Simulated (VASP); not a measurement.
A run of VASP 6.6.1:

Contents of INCAR:

```
SYSTEM = HfCo7
ALGO = Normal ; EDIFF = 1E-7
ENCUT = 520 ; GGA = PE
ISIF = 2 ; ISMEAR = -1
ISPIN = 2 ; LASPH = .True.
LCHARG = .False. ; LMAXMIX = 4
LORBIT = 11 ; LREAL = .False.
LWAVE = .False. ; MAGMOM = 0 2 2 2 2 2 2 2
NBANDS = 50 ; NELM = 150
PREC = Accurate ; SIGMA = 0.05
```

KPOINTS

```
k-points
0
Gamma
  5 5 8
  0 0 0
```

The input POSCAR:

```
HfCo7
1.0
    3.6573040000     -3.6868560000      0.0000000000
    3.6573040000      3.6868560000      0.0000000000
    0.0000000000      0.0000000000      3.5614750000
Hf Co
1 7
Direct
    0.5000000000      0.5000000000      0.5000000000
    0.5000000000      0.0000000000      0.5000000000
    0.0000000000      0.5000000000      0.5000000000
    0.2312630000      0.7687370000      0.0000000000
    0.7687370000      0.2312630000      0.0000000000
    0.7671550000      0.7671550000      0.0000000000
    0.2328450000      0.2328450000      0.0000000000
    0.0000000000      0.0000000000      0.5000000000
```

Potentials or basis: VASP PAW PBE potentials, release 64 (Hf_pv, Co).

Launch:

```console
$ cat potpaw_PBE.64/Hf_pv/POTCAR potpaw_PBE.64/Co/POTCAR > POTCAR
$ mpirun -np 1 vasp_std > vasp.out
```

Hardware: 1 thread of AMD EPYC 7R43 64-Core Processor (Zen 3) (shared host).

**Question.** Estimate the wall time of this run.

**Answer.** It took 14 min on 1 thread of AMD EPYC 7R43 64-Core Processor (Zen 3) (shared host), peak memory 0.4 GiB. Counts: scf iterations 29, k points 45.
